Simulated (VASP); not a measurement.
## NiPt: energy above the fitted minimum against volume, fitted and tested on a withheld row

System: NiPt, 1 Ni and 1 Pt in the cell, space group P4/mmm. From the study “NiPt: structure and properties in VASP”.

Method: Birch-Murnaghan fit, PBEsol; plane waves and PAW (VASP 6.6.1). The k-sampling is coarse for a metal, so the Fermi level, moments, pressures and the shape of the cell carry errors. Only a few collinear orders were tried, on the cell as listed. No search among competing phases was made, and a listed structure need not be the one stable at ambient conditions. All values are for a static lattice at zero temperature.

Results; the value marked ? is withheld:

```
volume (Å³/atom)  energy above the fitted minimum (eV/atom)
          12.054                                          ?
          12.311                                    0.01864
          12.567                                    0.00480
          12.823                                   -0.00004
           13.08                                    0.00331
          13.336                                    0.01387
          13.593                                    0.03085
```

What energy above the fitted minimum should the row at volume = 12.054 Å³/atom hold? Fit a suitable law to the other rows.

**Law.** Energy against volume follows the Birch–Murnaghan form, which is a polynomial in the Eulerian strain: third order, a cubic in t = (V/12.823)^(−2/3) − 1. In symbols, E = c0 + c1 t + c2 t² + c3 t³, with energy above the fitted minimum in eV/atom.

**Fit.** Least squares on 6 rows gives c0 = -1.3836e-5, c1 = 0.043838, c2 = 22.7525 and c3 = 9.67483.

```
volume (Å³/atom)          t  computed        fit  computed − fit
          12.311   0.027537   0.01864   0.018648       -0.000008
          12.567   0.013535   0.00480   0.004772        0.000028
          12.823          0  -0.00004  -0.000014       -0.000026
           13.08  -0.013142   0.00331   0.003318       -0.000008
          13.336  -0.025812   0.01387   0.013847        0.000023
          13.593   -0.03813   0.03085   0.030859       -0.000009
```

The slope vanishes at t = -9.64e-4, so the minimum lies at V = 12.823 × (1 + t)^(−3/2) = 12.84 Å³/atom. There B = V d²E/dV² = (4/9)(1 + t)² (d²E/dt²) / V = 252 GPa.

**Prediction.** At volume = 12.054 Å³/atom, t = 0.042091, so the law predicts 0.042862 eV/atom. The computed value is 0.04228 eV/atom, 0.000582 below the prediction. The row lies beyond the fitted rows, so this is an extrapolation. The miss is 30 times the rms residual of the fit, 0.000019.

So the prediction fails: the law follows the fitted rows but not this one.

Measured cost of this study's runs, whether or not they are used above (VASP, NiPt, cutoff 400 eV), all on 4 MPI ranks of Intel Xeon 6975P-C (Granite Rapids), shared host:

| run | level | atoms | k-mesh | runs | wall time |
| --- | --- | --- | --- | --- | --- |
| SCF | PBEsol, spin-polarised | 2 | 8×8×6 | 9 | 5.2 to 8.2 s each |
| SCF | PBEsol, spin-polarised | 4 | 8×8×3 | 1 | 18 s |
| SCF | PBEsol, spin-polarised | 4 | 8×8×8 | 1 | 29 s |
| SCF | PBEsol, spin-polarised | 4 | 8×8×6 | 1 | 21 s |
| cell relaxation | PBEsol, spin-polarised | 2 | 8×8×6 | 2 | 15 to 33 s each |
| SCF and bands | PBEsol, spin-polarised | 2 | 8×8×6 | 1 | 13 s |
| SCF and DOS | PBEsol, spin-polarised | 2 | 12×12×9 | 1 | 16 s |
| SCF and bands | PBEsol, spin-orbit | 2 | 7×7×5 | 1 | 58 s |

[Lines on the potential files, build, host, timing and source positions are cut from VASP's logs without a mark.]

[Logs are printed without paths, hosts, clocks, repeated set-up lines and the standing remarks that a program may print on its own settings, such as how far it seeks lower states.]

[Hosts, paths, dates, database ids (printed as entryN), source tags and the programs' standing remarks are cut or masked in the printed files.]

[A measured line is paired with the nearest computed mode of its activity, which favours agreement.]

[In band tables of VASP the shares of atoms and orbitals are scaled to a sum of 1 inside the atoms' spheres.]
